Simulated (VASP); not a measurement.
# DyIn3 (Pm-3m) in VASP: a series of runs

The runs below take DyIn3 through single point, with LDA.

Program: VASP 6.6.1. These are calculated values, not measurements. Logs are shortened: lines on timing, memory, paths and dates and some standing lists are left out, and cuts for length are marked.

## Step 1: The cell of the first run

Symmetry: Pm-3m, No. 221, cubic system. Conventional cell: a = 4.611 Å, b = 4.611 Å, c = 4.611 Å, α = 90.00°, β = 90.00°, γ = 90.00°. Dy (site symmetry m-3m) has 12 In at 3.26 Å within 4.3 Å. Within 4.3 Å of In (site symmetry 4/mmm) lie 4 Dy at 3.26 Å and 8 In at 3.26 Å.

## Step 2: Single point, LDA, collinear spin, ferromagnetic start

Input file INCAR:

```
PREC = Accurate
ENCUT = 600
EDIFF = 1E-6
ISMEAR = -1
SIGMA = 0.05
LREAL = F
LASPH = T
NELM = 200
ALGO = Normal
ISIF = 2
LWAVE = F
LCHARG = F
ISPIN = 2
MAGMOM = 5 0 0 0
LORBIT = 11
LMAXMIX = 6
GGA = CA
NBANDS = 42
GGA_COMPAT = F
```

Input file KPOINTS:

```
Automatic mesh
0
Gamma
  6 6 6
```

Input file POSCAR:

```
DyIn3
1.0
    4.6113677200      0.0000000000      0.0000000000
    0.0000000000      4.6113677200      0.0000000000
    0.0000000000      0.0000000000      4.6113677200
Dy In
1 3
Direct
    0.0000000000      0.0000000000      0.0000000000
    0.5000000000      0.0000000000      0.5000000000
    0.0000000000      0.5000000000      0.5000000000
    0.5000000000      0.5000000000      0.0000000000
```

Potentials or basis: VASP PAW PBE potentials, release 64 (Dy, In_d).

Command:

```bash
> cat potpaw_PBE.64/Dy/POTCAR potpaw_PBE.64/In_d/POTCAR > POTCAR
> mpirun -np 1 vasp_std > vasp.out
```

OUTCAR:

```text
PREC = Accurate
   ENCUT = 600
   EDIFF = 1E-6
   ISMEAR = -1
   LREAL = F
   LASPH = T
   NELM = 200
   ISIF = 2
   ISPIN = 2
   LORBIT = 11
   GGA = CA

 ion  position               nearest neighbor table
   1  0.000  0.000  0.000-   2 3.26   3 3.26   4 3.26   2 3.26   3 3.26   3 3.26   4 3.26   3 3.26
                             2 3.26   4 3.26   2 3.26   4 3.26
   2  0.500  0.000  0.500-   1 3.26   3 3.26   4 3.26   1 3.26   4 3.26   3 3.26   4 3.26   4 3.26
                             1 3.26   3 3.26   1 3.26   3 3.26
   3  0.000  0.500  0.500-   1 3.26   2 3.26   4 3.26   1 3.26   4 3.26   1 3.26   2 3.26   1 3.26
                             2 3.26   4 3.26   4 3.26   2 3.26
   4  0.500  0.500  0.000-   1 3.26   2 3.26   3 3.26   2 3.26   3 3.26   1 3.26   2 3.26   2 3.26
                             1 3.26   3 3.26   3 3.26   1 3.26

  LATTYP: Found a simple cubic cell.
 ALAT       =     4.6113677200

  Lattice vectors:

 A1 = (   4.6113677200,   0.0000000000,   0.0000000000)
 A2 = (   0.0000000000,   4.6113677200,   0.0000000000)
 A3 = (   0.0000000000,   0.0000000000,   4.6113677200)

Analysis of symmetry for initial positions (statically):
=====================================================================
 Subroutine PRICEL returns:
 Original cell was already a primitive cell.

 Routine SETGRP: Setting up the symmetry group for a
 simple cubic supercell.

 Subroutine GETGRP returns: Found 48 space group operations
 (whereof 48 operations were pure point group operations)
 out of a pool of 48 trial point group operations.

The static configuration has the point symmetry O_h .

Analysis of symmetry for dynamics (positions and initial velocities):
=====================================================================
 Subroutine PRICEL returns:
 Original cell was already a primitive cell.

 Routine SETGRP: Setting up the symmetry group for a
 simple cubic supercell.

 Subroutine GETGRP returns: Found 48 space group operations
 (whereof 48 operations were pure point group operations)
 out of a pool of 48 trial point group operations.

The dynamic configuration has the point symmetry O_h .

Analysis of structural, dynamic, and magnetic symmetry:
=====================================================================
 Subroutine PRICEL returns:
 Original cell was already a primitive cell.

 Routine SETGRP: Setting up the symmetry group for a
 simple cubic supercell.

[... 131 lines left out ...]
   IVDW    =     0    specifies the selected vdW correction
   LEPSILON=     F    determine dielectric tensor
   LRPA    =     F    only Hartree local field effects (RPA)
 spin polarized calculation
  energy-cutoff  :      600.00
  volume of cell :       98.06
 maximum number of plane-waves:      3328
 NGX is ok and might be reduce to    40
   NGX = 19   NGY = 19   NGZ = 19

 number of electron      58.9999989 magnetization       4.6113920

 Free energy of the ion-electron system (eV)
  ---------------------------------------------------
  ext. energy  EPLUGINS =         0.00000000
  ---------------------------------------------------
  free energy    TOTEN  =       -19.74925766 eV

  energy without entropy =      -19.67398790  energy(sigma->0) =      -19.71162278

 E-fermi :   6.7417     XC(G=0): -11.0669

 val. band max:        6.7276928363   @ k =   0.5000   0.3333   0.1667
 cond. band min:       6.7794670130   @ k =   0.3333   0.3333   0.1667
 fundamental gap:      0.0517741767
 Fermi energy:         6.7416964687

 spin component 1

 k-point     1 :       0.0000    0.0000    0.0000
  band No.  band energies     occupation
      1     -39.8840      1.00000
      2     -15.9115      1.00000
      3     -15.9115      1.00000
      4     -15.9115      1.00000
      5      -7.8170      1.00000
      6      -7.8133      1.00000
[... 869 lines left out ...]
     40      15.5472      0.00000
     41      15.5472      0.00000
 Fermi energy:         6.7416964687

 spin component 2

 k-point     1 :       0.0000    0.0000    0.0000
  band No.  band energies     occupation
      1     -38.0192      1.00000
      2     -14.5706      1.00000
      3     -14.5706      1.00000
      4     -14.5706      1.00000
      5      -7.8185      1.00000
      6      -7.8151      1.00000
[... 869 lines left out ...]
     40      15.6026      0.00000
     41      15.6041      0.00000
 [bands above 41 left out]

------------------------ aborting loop because EDIFF is reached ----------------------------------------

  FORCE on cell =-STRESS in cart. coord.  units (eV):
  Direction    XX          YY          ZZ          XY          YZ          ZX
  --------------------------------------------------------------------------------------
  -------------------------------------------------------------------------------------
  Total       -2.2167723     -2.2167723     -2.2167723      0.0000000     -0.0000000      0.0000000
  in kB      -36.2194957    -36.2194957    -36.2194957      0.0000000     -0.0000000      0.0000000
  external PRESSURE =     -36.2194957 kB  Pullay stress =       0.0000000 kB

 VOLUME and BASIS-vectors are now :
 -----------------------------------------------------------------------------
  energy-cutoff  :      600.00
  volume of cell :       98.06
      direct lattice vectors                 reciprocal lattice vectors
     4.611367720  0.000000000  0.000000000     0.216855402  0.000000000  0.000000000
     0.000000000  4.611367720  0.000000000     0.000000000  0.216855402  0.000000000
     0.000000000  0.000000000  4.611367720     0.000000000  0.000000000  0.216855402

 POSITION                                       TOTAL-FORCE (eV/Angst)
 -----------------------------------------------------------------------------------
      0.00000      0.00000      0.00000         0.000000      0.000000      0.000000
      2.30568      0.00000      2.30568         0.000000      0.000000      0.000000
      0.00000      2.30568      2.30568         0.000000      0.000000      0.000000
      2.30568      2.30568      0.00000         0.000000      0.000000      0.000000
 -----------------------------------------------------------------------------------
    total drift:                               -0.000000     -0.000000     -0.000000

  FREE ENERGIE OF THE ION-ELECTRON SYSTEM (eV)
  ---------------------------------------------------
  free  energy   TOTEN  =       -19.7492576552 eV

  energy  without entropy=      -19.6739879048  energy(sigma->0) =      -19.71162278

 total charge

# of ion       s       p       d       f       tot
--------------------------------------------------
    1        2.083   5.793   0.569   9.289  17.735
    2        0.940   0.669   9.849   0.000  11.457
    3        0.940   0.669   9.849   0.000  11.457
    4        0.940   0.669   9.849   0.000  11.457
--------------------------------------------------
tot          4.902   7.799  30.115   9.289  52.105

 magnetization (x)

# of ion       s       p       d       f       tot
--------------------------------------------------
    1        0.006  -0.052   0.041   4.555   4.551
    2       -0.002  -0.007   0.000   0.000  -0.009
    3       -0.002  -0.007   0.000   0.000  -0.009
    4       -0.002  -0.007   0.000   0.000  -0.009
--------------------------------------------------
tot         -0.000  -0.072   0.042   4.555   4.525
```

OSZICAR:

```text
N       E                     dE             d eps       ncg     rms          rms(c)
DAV:   1     0.550147931588E+03    0.55015E+03   -0.26617E+04  4690   0.693E+03
[... 29 lines left out ...]
DAV:  31    -0.197505933534E+02    0.44576E-03   -0.16047E-04  5400   0.157E-01    0.915E-01
DAV:  32    -0.197495524598E+02    0.10409E-02   -0.12531E-03  4486   0.455E-01    0.657E-01
DAV:  33    -0.197493629705E+02    0.18949E-03   -0.23667E-04  5960   0.163E-01    0.657E-01
DAV:  34    -0.197492814873E+02    0.81483E-04   -0.15071E-04  5080   0.123E-01    0.475E-01
DAV:  35    -0.197492587293E+02    0.22758E-04   -0.56537E-05  5526   0.662E-02    0.180E-01
DAV:  36    -0.197492567689E+02    0.19604E-05   -0.19515E-05  4532   0.408E-02    0.702E-02
DAV:  37    -0.197492576552E+02   -0.88630E-06   -0.53839E-06  3488   0.195E-02
   1 F= -.19749258E+02 E0= -.19711623E+02  d E =-.752698E-01  mag=     4.6114
```

stdout:

```text
POSCAR found type information on POSCAR DyIn
 POSCAR found :  2 types and       4 ions
 scaLAPACK will be used
 -----------------------------------------------------------------------------
|                                                                             |
|                                                                             |
|     You enforced a specific xc type in the INCAR file but a different       |
|     I HOPE YOU KNOW WHAT YOU ARE DOING!                                     |
|                                                                             |
 -----------------------------------------------------------------------------

 LDA part: xc-table for (Slater(with rela. corr.)+CA(PZ))
 , standard interpolation
 POSCAR, INCAR and KPOINTS ok, starting setup
 FFT: planning ... GRIDC
 FFT: planning ... GRID_SOFT
 FFT: planning ... GRID
 WAVECAR not read
 entering main loop
```

Wall time 5.2 min (1 thread of Intel Xeon 6975P-C (Granite Rapids), shared host); peak memory 0.32 GiB.

What came out:

```
Free energy                                           : -19.7493 eV
Pressure                                              : -3.6 GPa
Net moment                                            : 4.61 μB per cell
Site moments                                          : Dy +4.55; In -0.01 μB
Valence electrons inside the program's atomic spheres : Dy 17.73; In 11.46
```

Caveat: the magnetic or orbital state may not be the lowest; the cell stands under tension; the PAW data sets were made with another functional, which shifts forces and pressure a little; spin-orbit coupling is left out, which moves the levels of the heavy elements; semilocal functionals describe open f shells poorly, which spoils levels, moments and volumes.

## Step 3: Single point, LDA, collinear spin, ferromagnetic start

Input file INCAR:

```
SYSTEM = DyIn3
ALGO = Normal
EDIFF = 1E-6
ENCUT = 600
GGA = CA
GGA_COMPAT = .False.
ISIF = 2
ISMEAR = -1
ISPIN = 2
LASPH = .True.
LCHARG = .False.
LMAXMIX = 6
LORBIT = 11
LREAL = .False.
LWAVE = .False.
MAGMOM = 5 0 0 0
NBANDS = 42
NELM = 200
PREC = Accurate
SIGMA = 0.05
```

Input file KPOINTS:

```
k-points
0
Gamma
  6 6 6
  0 0 0
```

POSCAR is that of step 2.

Potentials or basis: VASP PAW PBE potentials, release 64 (Dy, In_d).

Command:

```bash
> cat potpaw_PBE.64/Dy/POTCAR potpaw_PBE.64/In_d/POTCAR > POTCAR
> mpirun -np 1 vasp_std > vasp.out
```

Run time: 5.4 min. Hardware: 1 thread of Intel Xeon 6975P-C (Granite Rapids), shared host; peak memory 0.32 GiB.

Results (log left out):

- Free energy: -19.7493 eV
- Pressure: -3.6 GPa
- Net moment: 4.61 μB per cell
- Site moments: Dy +4.55; In -0.01 μB
- Valence electrons inside the program's atomic spheres: Dy 17.73; In 11.46

Levels at points of the mesh, in eV from the Fermi level:
Spin up:
| k point | band 29 | band 30 | band 31 | band 32 | band 33 | band 34 | band 35 | band 36 |
| --- | --- | --- | --- | --- | --- | --- | --- | --- |
| (0.00, 0.00, 0.00) | -2.74 | -1.29 | -1.29 | -1.29 | 2.59 | 2.59 | 2.59 | 2.85 |
| (0.50, 0.00, 0.00) | -1.24 | -1.24 | -1.22 | -0.76 | 1.77 | 1.77 | 1.87 | 2.65 |
| (0.50, 0.50, 0.00) | -2.84 | -2.83 | -0.11 | -0.11 | 1.41 | 2.09 | 2.72 | 3.00 |
| (0.50, 0.50, 0.50) | -2.85 | -2.85 | -2.05 | -2.05 | -2.05 | 1.90 | 3.58 | 3.58 |
Spin down:
```csv
k point,band 23,band 24,band 25,band 26,band 27,band 28,band 29,band 30,band 31,band 32
"(0.00, 0.00, 0.00)",-1.37,-1.37,-1.37,-0.15,-0.15,-0.15,0.34,0.34,0.34,0.41
"(0.50, 0.00, 0.00)",-1.15,-1.15,-0.61,-0.13,-0.13,0.17,0.20,0.20,0.22,0.41
"(0.50, 0.50, 0.00)",-3.50,-0.10,-0.10,-0.04,0.05,0.05,0.18,0.18,0.24,0.33
"(0.50, 0.50, 0.50)",-3.57,-1.97,-1.97,-1.97,-0.07,-0.07,-0.07,0.22,0.22,0.22
```

Caveat: the magnetic or orbital state may not be the lowest; the cell stands under tension; the PAW data sets were made with another functional, which shifts forces and pressure a little; spin-orbit coupling is left out, which moves the levels of the heavy elements; semilocal functionals describe open f shells poorly, which spoils levels, moments and volumes. The state reached can hang on the start; a lower one may exist.
